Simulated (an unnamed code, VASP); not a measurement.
**Cross-check of I (solid I2 (Cmce)) between VASP and the unnamed code**

Wanted: the spread between two codes on one cell, functional and k mesh. The cell is taken from a series of runs on this material, whose earlier steps may have relaxed, scaled, displaced or heated it; both programs get it as it stands.

Main program and level: unnamed code; plane waves, with VASP 6.6.1 beside it; B3LYP.

### Step 1. The structure

Symmetry: Cmce, No. 64, orthorhombic system. The conventional cell has a = 7.501 Å, b = 4.393 Å, c = 9.626 Å, α = 90.00°, β = 90.00°, γ = 90.00°. Nearest to I lie 1 I at 2.81 Å.

Coordinates:

```xyz
4
Lattice="3.7505 -2.1965 0.0000 3.7505 2.1965 0.0000 0.0000 0.0000 9.6257" Properties=species:S:1:pos:R:3 pbc="T T T"
I     3.7505   -1.4346    1.1817
I     3.7505   -0.7619    5.9946
I     3.7505    1.4346    8.4441
I     3.7505    0.7619    3.6312
```

### Step 2. VASP: single point, B3LYP

A single point takes one fixed geometry, so differences don't come from the geometry; what else differs is listed under the comparison.

Lines of VASP's logs that name or quote its potential files are left out.

The run reads the wave functions of an earlier VASP run, which isn't shown here.

The input, INCAR:

```
SYSTEM = I
PREC = Accurate
ENCUT = 400
EDIFF = 1E-06
NELM = 100
ISMEAR = -1
SIGMA = 0.01
LREAL = .FALSE.
ALGO = Normal
LHFCALC = .TRUE.
AEXX = 0.2
GGA = B3
AGGAX = 0.72
AGGAC = 0.81
ALDAC = 0.19
LASPH = .TRUE.
NBANDS = 20
PRECFOCK = Fast
LORBIT = 11
LWAVE = .FALSE.
LCHARG = .FALSE.
KPAR = 4
NCORE = 2
ISIF = 2
```

The input, POSCAR:

```
I
1.0
    3.7505467424     -2.1964930304      0.0000000000
    3.7505467424      2.1964930304      0.0000000000
    0.0000000000      0.0000000000      9.6257375893
I
4
Direct
    0.8265749158      0.1734250842      0.1227631169
    0.6734250842      0.3265749158      0.6227631169
    0.1734250842      0.8265749158      0.8772368831
    0.3265749158      0.6734250842      0.3772368831
```

The input, KPOINTS:

```
Automatic mesh
0
Gamma
5 5 2
0 0 0
```

The projector-augmented-wave data sets are I (PBE family, release 64).

On the command line:

```console
mpirun -np 8 vasp_std
```

Numbers of over 12 decimals in the logs are rounded to 6 here.

Log:

```text
[banner, memory and clock lines left out]
running    8 mpi-ranks, on    1 nodes
 distrk:  each k-point on    2 cores,    4 groups
 distr:  one band on    2 cores,    1 groups

 POSCAR found type information on POSCAR I
 POSCAR found :  1 types and       4 ions
|                                                                             |
|               ----> ADVICE to this user running VASP <----                  |
|                                                                             |
|     You enforced a specific xc type in the INCAR file but a different       |
|     [... a line on the potential file left out ...]
|     I HOPE YOU KNOW WHAT YOU ARE DOING!                                     |
|                                                                             |

 LDA part: xc-table for (Slater(with rela. corr.)+VWN3), standard interpolation
 found WAVECAR, reading the header
 POSCAR, INCAR and KPOINTS ok, starting setup
 FFT: planning ... GRIDC
 FFT: planning ... GRID_SOFT
 FFT: planning ... GRID
 reading WAVECAR
 the WAVECAR file was read successfully
 initial charge from wavefunction
 entering main loop
       N       E                     dE             d eps       ncg     rms          rms(c)
DAV:   1    -0.714495374111E+01   -0.71450E+01   -0.11472E+00   720   0.702E+00    0.437E+00
DAV:   2    -0.716288418636E+01   -0.17930E-01   -0.59219E-02   756   0.128E+00    0.293E+00
DAV:   3    -0.716078814132E+01    0.20960E-02   -0.27453E-03   800   0.288E-01    0.173E+00
DAV:   4    -0.715973224563E+01    0.10559E-02   -0.84215E-04   804   0.161E-01    0.100E+00
DAV:   5    -0.715944598127E+01    0.28626E-03   -0.34350E-04   804   0.953E-02    0.567E-01
DAV:   6    -0.715937933350E+01    0.66648E-04   -0.99425E-05   808   0.496E-02    0.324E-01
DAV:   7    -0.715936549266E+01    0.13841E-04   -0.26520E-05   912   0.255E-02    0.185E-01
DAV:   8    -0.715936369328E+01    0.17994E-05   -0.67203E-06   756   0.132E-02    0.106E-01
DAV:   9    -0.715936430498E+01   -0.61170E-06   -0.16600E-06   404   0.752E-03
   1 F= -.71593643E+01 E0= -.71593643E+01  d E =-.285281E-11
```

Parts of OUTCAR (step 2):

```text
ion  position               nearest neighbor table
   1  0.827  0.173  0.123-   3 2.81   4 3.29   4 3.29
   2  0.673  0.327  0.623-   4 2.81   3 3.29   3 3.29
   3  0.173  0.827  0.877-   1 2.81   2 3.29   2 3.29
   4  0.327  0.673  0.377-   2 2.81   1 3.29   1 3.29

  LATTYP: Found a base centered orthorhombic cell.
 ALAT       =     4.3929860608
 B/A-ratio  =     1.7075158858
 C/A-ratio  =     2.1911605127

 Subroutine GETGRP returns: Found  8 space group operations
 (whereof  4 operations were pure point group operations)

The static configuration has the point symmetry C_2h.
 The point group associated with its full space group is D_2h.

 Found     18 irreducible k-points:

   k-points           NKPTS =     18   k-points in BZ     NKDIM =     50   number of bands    NBANDS=     20

   dimension x,y,z NGX =    28 NGY =   28 NGZ =   64
   dimension x,y,z NGXF=    56 NGYF=   56 NGZF=  128

   ENCUT  =  400.0 eV  29.40 Ry    5.42 a.u.   7.09  7.09 15.70*2*pi/ulx,y,z

   NELECT =      28.0000    total number of electrons

 k-points in reciprocal lattice and weights: Automatic mesh
   0.00000000  0.00000000  0.00000000       0.020
   0.20000000  0.00000000  0.00000000       0.080
   0.40000000  0.00000000  0.00000000       0.080
   0.20000000  0.20000000  0.00000000       0.040
   0.40000000  0.20000000  0.00000000       0.080
  -0.40000000  0.20000000  0.00000000       0.080
  -0.20000000  0.20000000  0.00000000       0.040
   0.40000000  0.40000000  0.00000000       0.040
  -0.40000000  0.40000000  0.00000000       0.040
[...]
0.40000000  0.40000000  0.50000000       0.040
  -0.40000000  0.40000000  0.50000000       0.040

  exchange ACFDT corr.  =         0.00000000  see jH, gK, PRB 81, 115126

 average (electrostatic) potential at core
       1 -89.3114       2 -89.3114       3 -89.3114       4 -89.3114

 E-fermi :   2.8852

 k-point     1 :       0.0000    0.0000    0.0000
  band No.  band energies     occupation
    ...
     10       1.2934      2.00000
     11       1.5652      2.00000
     12       1.9172      2.00000
     13       2.0919      2.00000
     14       2.6563      2.00000
     15       4.9605      0.00000
     16       5.9548      0.00000
     17       8.9143      0.00000
     18       9.1889      0.00000
     19       9.7656      0.00000
    ...

 k-point     2 :       0.2000    0.0000    0.0000
  band No.  band energies     occupation
    ...
     10       1.2376      2.00000
     11       1.8659      2.00000
     12       2.2377      2.00000
     13       2.2999      2.00000
     14       2.6250      2.00000
     15       4.9219      0.00000
     16       5.6014      0.00000
     17       9.8962      0.00000
     18       9.9565      0.00000
     19      10.1808      0.00000
    ...

 k-point     3 :       0.4000    0.0000    0.0000
  band No.  band energies     occupation
    ...
     10       0.8577      2.00000
     11       1.3068      2.00000
     12       1.3468      2.00000
     13       1.8142      2.00000
     14       1.8289      2.00000
     15       5.9329      0.00000
     16       6.0432      0.00000
     17       9.3491      0.00000
     18       9.3535      0.00000
     19      11.2311      0.00000
    ...

  Total        2.3287647      3.8393348      3.5475524      0.0000000      0.0000000      0.0000000
  in kB       23.5259824     38.7862816     35.8385948      0.0000000      0.0000000      0.0000000
  external PRESSURE =      32.7169529 kB  Pullay stress =       0.0000000 kB

  energy-cutoff  :      400.00
  volume of cell :      158.59
      direct lattice vectors                 reciprocal lattice vectors
     3.750546742 -2.196493030  0.000000000     0.133313896 -0.227635596  0.000000000
     3.750546742  2.196493030  0.000000000     0.133313896  0.227635596  0.000000000
     0.000000000  0.000000000  9.625737589     0.000000000  0.000000000  0.103888143

 POSITION                                       TOTAL-FORCE (eV/Angst)
 -----------------------------------------------------------------------------------
      3.75055     -1.43464      1.18169         0.000000     -0.180051     -0.325588
      3.75055     -0.76185      5.99455         0.000000      0.180051     -0.325588
      3.75055      1.43464      8.44405         0.000000      0.180051      0.325588
      3.75055      0.76185      3.63118         0.000000     -0.180051      0.325588
 -----------------------------------------------------------------------------------
    total drift:                                0.000000     -0.000000     -0.000000

  FREE ENERGIE OF THE ION-ELECTRON SYSTEM (eV)
  ---------------------------------------------------
  free  energy   TOTEN  =        -7.1593643050 eV

  energy  without entropy=       -7.1593643050  energy(sigma->0) =       -7.15936430

 total charge
# of ion       s       p       d       tot
------------------------------------------
    1        1.558   2.701   0.031   4.291
    2        1.558   2.701   0.031   4.291
    3        1.558   2.701   0.031   4.291
    4        1.558   2.701   0.031   4.291
--------------------------------------------------
tot          6.233  10.806   0.124  17.163

[... 3 further parts left out ...]
```

The gap is read on the k-mesh alone, so it is an upper bound where the band edges lie off the mesh. The k-mesh is coarse for unscreened exact exchange, which converges slowly with it. The PAW data sets were made with PBE, which is usual practice but a small mismatch for other functionals.

(Part 1 of 2 ends here.)

[Lines on the potential files, build, host, timing and source positions are cut from VASP's logs without a mark.]

[Logs are printed without paths, hosts, clocks, repeated set-up lines and the standing remarks that a program may print on its own settings, such as how far it seeks lower states.]

[Hosts, paths, dates, database ids (printed as entryN), source tags and the programs' standing remarks are cut or masked in the printed files.]

[VASP runs that did not converge can be left out without a line of their own.]
